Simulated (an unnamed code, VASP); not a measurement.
# Cross-check of GeSe between VASP and the unnamed code, part 2 of 2

One calculation is typed for both programs; each brings its own data sets. How far apart do they land? Of the first pair: The structure shown is the start of the unnamed-code relaxation below; VASP solves that cell, so the two are compared at the walk's first step.

VASP 6.6.1 and the unnamed code.

So far: The starting structure; the unnamed code: relaxation, PBEsol with D3(BJ); VASP: single point, PBEsol with D3(BJ), start cell, pair 1.

### 3. VASP: single point, PBEsol with D3(BJ), start cell, pair 1 (continued)

Level of this step: PBEsol with D3(BJ); plane waves and PAW (Ge_d, Se) (VASP).

Numbers of over 12 decimals in the logs are rounded to 6 here.

Parts of OUTCAR (step 3):

```text
ion  position               nearest neighbor table
   1  0.114  0.750  0.911-   6 2.53   8 2.55   8 2.55
   2  0.614  0.750  0.589-   5 2.53   7 2.55   7 2.55
   3  0.386  0.250  0.411-   8 2.53   6 2.55   6 2.55
   4  0.886  0.250  0.089-   7 2.53   5 2.55   5 2.55
   5  0.858  0.750  0.510-   2 2.53   4 2.55   4 2.55
   6  0.358  0.750  0.990-   1 2.53   3 2.55   3 2.55
   7  0.642  0.250  0.010-   4 2.53   2 2.55   2 2.55
   8  0.142  0.250  0.490-   3 2.53   1 2.55   1 2.55

  LATTYP: Found a simple orthorhombic cell.
 ALAT       =     3.7692420000
 B/A-ratio  =     1.0666826380
 C/A-ratio  =     2.7398678567

 Subroutine GETGRP returns: Found  8 space group operations
 (whereof  2 operations were pure point group operations)

The static configuration has the point symmetry S_2 .
 The point group associated with its full space group is D_2h.

 Found     75 irreducible k-points:

   k-points           NKPTS =     75   k-points in BZ     NKDIM =     75   number of bands    NBANDS=     49

   dimension x,y,z NGX =    70 NGY =   28 NGZ =   28
   dimension x,y,z NGXF=   140 NGYF=   56 NGZF=   56

   ENCUT  =  410.0 eV  30.13 Ry    5.49 a.u.  17.05  6.22  6.64*2*pi/ulx,y,z

   NELECT =      80.0000    total number of electrons

 k-points in reciprocal lattice and weights: Automatic mesh
   0.00000000  0.00000000  0.00000000       0.004
   0.25000000  0.00000000  0.00000000       0.008
   0.50000000  0.00000000  0.00000000       0.004
   0.00000000  0.12500000  0.00000000       0.008
   0.25000000  0.12500000  0.00000000       0.016
   0.50000000  0.12500000  0.00000000       0.008
   0.00000000  0.25000000  0.00000000       0.008
   0.25000000  0.25000000  0.00000000       0.016
   0.50000000  0.25000000  0.00000000       0.008
[...]
0.25000000  0.50000000  0.50000000       0.008
   0.50000000  0.50000000  0.50000000       0.004

 average (electrostatic) potential at core
       1 -73.0506       2 -73.0506       3 -73.0506       4 -73.0506       5 -52.4243
       6 -52.4243       7 -52.4243       8 -52.4243

 E-fermi :   6.1910

 k-point     1 :       0.0000    0.0000    0.0000
  band No.  band energies     occupation
    ...
     37       4.3640      2.00000
     38       4.5295      2.00000
     39       5.0449      2.00000
     40       5.5625      2.00000
     41       6.0483      2.00000
     42       8.8109      0.00000
     43       8.9044      0.00000
     44       9.0015      0.00000
     45       9.2453      0.00000
     46       9.7415      0.00000
    ...

 k-point     2 :       0.2500    0.0000    0.0000
  band No.  band energies     occupation
    ...
     36       3.6504      2.00000
     37       3.7522      2.00000
     38       4.2246      2.00000
     39       5.2252      2.00000
     40       5.5608      2.00000
     41       7.1540      0.00000
     42       8.4135      0.00000
     43       8.5103      0.00000
     44       9.3255      0.00000
     45       9.6754      0.00000
    ...

 k-point     3 :       0.5000    0.0000    0.0000
  band No.  band energies     occupation
    ...
     36       3.3750      2.00000
     37       3.8649      2.00000
     38       3.8649      2.00000
     39       5.4518      2.00000
     40       5.4518      2.00000
     41       8.2594      0.00000
     42       8.2594      0.00000
     43       8.7002      0.00000
     44       8.7002      0.00000
     45      10.0344      0.00000
    ...

 Edisp (eV)   -2.78962

  Total       3.49378     3.48827     3.37239     0.00000    -0.00000     0.00000
  in kB      35.76670    35.71036    34.52405     0.00000    -0.00000     0.00000
  external pressure =       35.33 kB  Pullay stress =        0.00 kB

  energy-cutoff  :      410.00
  volume of cell :      156.50
      direct lattice vectors                 reciprocal lattice vectors
    10.327225000  0.000000000  0.000000000     0.096831433  0.000000000  0.000000000
     0.000000000  3.769242000  0.000000000     0.000000000  0.265305332  0.000000000
     0.000000000  0.000000000  4.020585000     0.000000000  0.000000000  0.248720025

 POSITION                                       TOTAL-FORCE (eV/Angst)
 -----------------------------------------------------------------------------------
      1.18071      2.82693      3.66372        -0.109104      0.000000      0.082526
      6.34432      2.82693      2.36716        -0.109104      0.000000     -0.082526
      3.98290      0.94231      1.65343         0.109104      0.000000      0.082526
      9.14651      0.94231      0.35686         0.109104      0.000000     -0.082526
      8.85842      2.82693      2.04981         0.072610      0.000000      0.070080
      3.69481      2.82693      3.98107         0.072610      0.000000     -0.070080
      6.63242      0.94231      0.03952        -0.072610      0.000000      0.070080
      1.46880      0.94231      1.97077        -0.072610      0.000000     -0.070080
 -----------------------------------------------------------------------------------
    total drift:                               -0.000696     -0.000060      0.000095

  FREE ENERGIE OF THE ION-ELECTRON SYSTEM (eV)
  ---------------------------------------------------
  free  energy   TOTEN  =       -39.4391684320 eV

  energy  without entropy=      -39.4390982125  energy(sigma->0) =      -39.43913332

 total charge
# of ion       s       p       d       tot
------------------------------------------
    1        1.304   0.852  10.049  12.205
    2        1.304   0.852  10.049  12.205
    3        1.304   0.852  10.049  12.205
    4        1.304   0.852  10.049  12.205
    5        1.479   2.326   0.049   3.854
    6        1.479   2.326   0.049   3.854
    7        1.479   2.326   0.049   3.854
    8        1.479   2.326   0.049   3.854
--------------------------------------------------
tot         11.133  12.709  40.394  64.236

[... 3 further parts left out ...]
```

The run ends at a pressure of 3.53 GPa, with forces up to 0.14 eV/Å.

### 4. Differences

Known differences besides the potentials themselves: the data sets hold 120 valence electrons in the unnamed code (on its PAW soft_1 files) and 80 in VASP; the cutoff is 420 eV in the unnamed code and 410 eV in VASP; the unnamed code makes its cores anew for this functional, VASP keeps those of its PBE data sets. Total energies have different zeros and are not compared.

Forces (eV/Å; atoms numbered as in POSCAR):

```
atom        unnamed x, y, z           VASP x, y, z
 Ge1   -0.094, 0.000, 0.072   -0.109, 0.000, 0.083
 Ge2  -0.094, 0.000, -0.072  -0.109, 0.000, -0.083
 Ge3    0.094, 0.000, 0.072    0.109, 0.000, 0.083
 Ge4   0.094, 0.000, -0.072   0.109, 0.000, -0.083
 Se5    0.062, 0.000, 0.060    0.073, 0.000, 0.070
 Se6   0.062, 0.000, -0.060   0.073, 0.000, -0.070
 Se7   -0.062, 0.000, 0.060   -0.073, 0.000, 0.070
 Se8  -0.062, 0.000, -0.060  -0.073, 0.000, -0.070
```

The forces differ by 9.4 meV/Å r.m.s., which is 13.6 % of the r.m.s. force of 0.069 eV/Å (both taken over all components).

### 5. The unnamed code: relaxation, PBEsol with D3(BJ)

This run makes the geometry at which the two programs are then compared.

The structure compared here is the end of the unnamed-code relaxation.

This is the run of step 2 again, met here at its other cell.

### 6. VASP: single point, PBEsol with D3(BJ), cell relaxed in part, pair 2

The same cell, functional, mesh and smearing now go to VASP, with its own data sets.

INCAR reads:

```
SYSTEM = GeSe
PREC = Accurate
ENCUT = 500
EDIFF = 1E-06
NELM = 120
ISMEAR = 0
SIGMA = 0.01
LREAL = .FALSE.
ALGO = Normal
GGA = PS
IVDW = 12
NBANDS = 49
LORBIT = 11
LWAVE = .FALSE.
LCHARG = .FALSE.
ISIF = 2
LASPH = .TRUE.
GGA_COMPAT = .FALSE.
KPAR = 2
```

POSCAR reads:

```
GeSe
1.0
   10.3570020232      0.0000000000      0.0000000000
    0.0000000000      3.7767713243      0.0000000000
    0.0000000000      0.0000000000      4.0010334483
Ge Se
4 4
Direct
    0.1138728578      0.7500000000      0.9169737631
    0.6138728578      0.7500000000      0.5830262369
    0.3861271422      0.2500000000      0.4169737631
    0.8861271422      0.2500000000      0.0830262369
    0.8582110660      0.7500000000      0.5106478175
    0.3582110660      0.7500000000      0.9893521825
    0.6417889340      0.2500000000      0.0106478175
    0.1417889340      0.2500000000      0.4893521825
```

KPOINTS reads:

```
Automatic mesh
0
Gamma
4 8 8
0 0 0
```

Potentials, in the order of the species: Ge_d and Se (PBE family, release 64).

Launch:

```sh
$ mpirun -np 2 vasp_std
```

Log:

```text
[banner, memory and clock lines left out]
running    2 mpi-ranks, on    1 nodes
[...]
[... a notice as in an earlier step ...]

 LDA part: xc-table for (Slater+PW92), standard interpolation
 POSCAR, INCAR and KPOINTS ok, starting setup
[...]
entering main loop
       N       E                     dE             d eps       ncg     rms          rms(c)
DAV:   1     0.910897934689E+03    0.91090E+03   -0.35165E+04  9320   0.363E+03
DAV:   2     0.146610093486E+03   -0.76429E+03   -0.73272E+03  7350   0.968E+02
DAV:   3    -0.223833565616E+02   -0.16899E+03   -0.16112E+03  8285   0.231E+02
DAV:   4    -0.365091783792E+02   -0.14126E+02   -0.13756E+02  8946   0.713E+01
[...]
DAV:  11    -0.366606519122E+02   -0.60231E-05   -0.19192E-05 10111   0.338E-02    0.697E-03
DAV:  12    -0.366606505812E+02    0.13310E-05   -0.52026E-06  8040   0.175E-02    0.228E-03
DAV:  13    -0.366606505253E+02    0.55874E-07   -0.65124E-07  5103   0.555E-03
   1 F= -.39450294E+02 E0= -.39450253E+02  d E =-.825668E-04
```

From OUTCAR (step 6):

```text
 Edisp (eV)   -2.78964

  Total       3.07124     3.06773     3.05180     0.00000     0.00000     0.00000
  in kB      31.44110    31.40515    31.24203     0.00000     0.00000     0.00000
  external pressure =       31.36 kB  Pullay stress =        0.00 kB

 POSITION                                       TOTAL-FORCE (eV/Angst)
 -----------------------------------------------------------------------------------
      1.17938      2.83258      3.66884        -0.014824      0.000000      0.010236
      6.35788      2.83258      2.33271        -0.014824      0.000000     -0.010236
      3.99912      0.94419      1.66833         0.014824      0.000000      0.010236
      9.17762      0.94419      0.33219         0.014824     -0.000000     -0.010236
      8.88849      2.83258      2.04312         0.010602     -0.000000      0.008888
      3.70999      2.83258      3.95843         0.010602      0.000000     -0.008888
      6.64701      0.94419      0.04260        -0.010602      0.000000      0.008888
      1.46851      0.94419      1.95791        -0.010602     -0.000000     -0.008888
 -----------------------------------------------------------------------------------
    total drift:                                0.000000      0.000000      0.000000

  FREE ENERGIE OF THE ION-ELECTRON SYSTEM (eV)
  ---------------------------------------------------
  free  energy   TOTEN  =       -39.4502938072 eV

  energy  without entropy=      -39.4502112404  energy(sigma->0) =      -39.45025252

[... 1 part as in an earlier step ...]

[... 2 further parts left out ...]
[key lines of the parts left out:]
E-fermi :   6.1519
```

The run ends at a pressure of 3.14 GPa, with forces up to 0.018 eV/Å.

### 7. Comparison

What differs besides the data sets and the points named for the pairs above, as far as they apply: the data sets hold 120 valence electrons in the unnamed code (on its PAW soft_1 files) and 80 in VASP; the cutoff is 420 eV in the unnamed code and 500 eV in VASP; the unnamed code's pressure holds a Pulay correction, VASP's none. Total energies have different zeros and are not compared.

Both answers:

```csv
quantity,unnamed code,VASP,difference
pressure (GPa),3.03,3.14,-0.11
```

The largest component of a force difference here is 16 meV/Å.

### 8. Results

```yaml
r_m_s_force_difference_single_point_pbesol_with_d3_bj_start_cell_pair_1: 9.4 meV/Å
difference_in_pressure_single_point_pbesol_with_d3_bj_cell_relaxed_in_part_pair_2: -0.11 GPa
r_m_s_force_difference_single_point_pbesol_with_d3_bj_cell_relaxed_in_part_pair_2: 9.4 meV/Å
```

In words: The r.m.s. force difference is 9.4 meV/Å (single point, PBEsol with D3(BJ), start cell, pair 1), within the 12 meV/Å picked in this series as the mark of a large difference. The data sets hold unlike numbers of valence electrons (120 in the unnamed code and 80 in VASP), so part of the differences may come from the potentials. How closely two codes agree says nothing of how well the functional describes the real material.

[Lines on the potential files, build, host, timing and source positions are cut from VASP's logs without a mark.]

[Logs are printed without paths, hosts, clocks, repeated set-up lines and the standing remarks that a program may print on its own settings, such as how far it seeks lower states.]

[Hosts, paths, dates, database ids (printed as entryN), source tags and the programs' standing remarks are cut or masked in the printed files.]

[VASP runs that did not converge can be left out without a line of their own.]
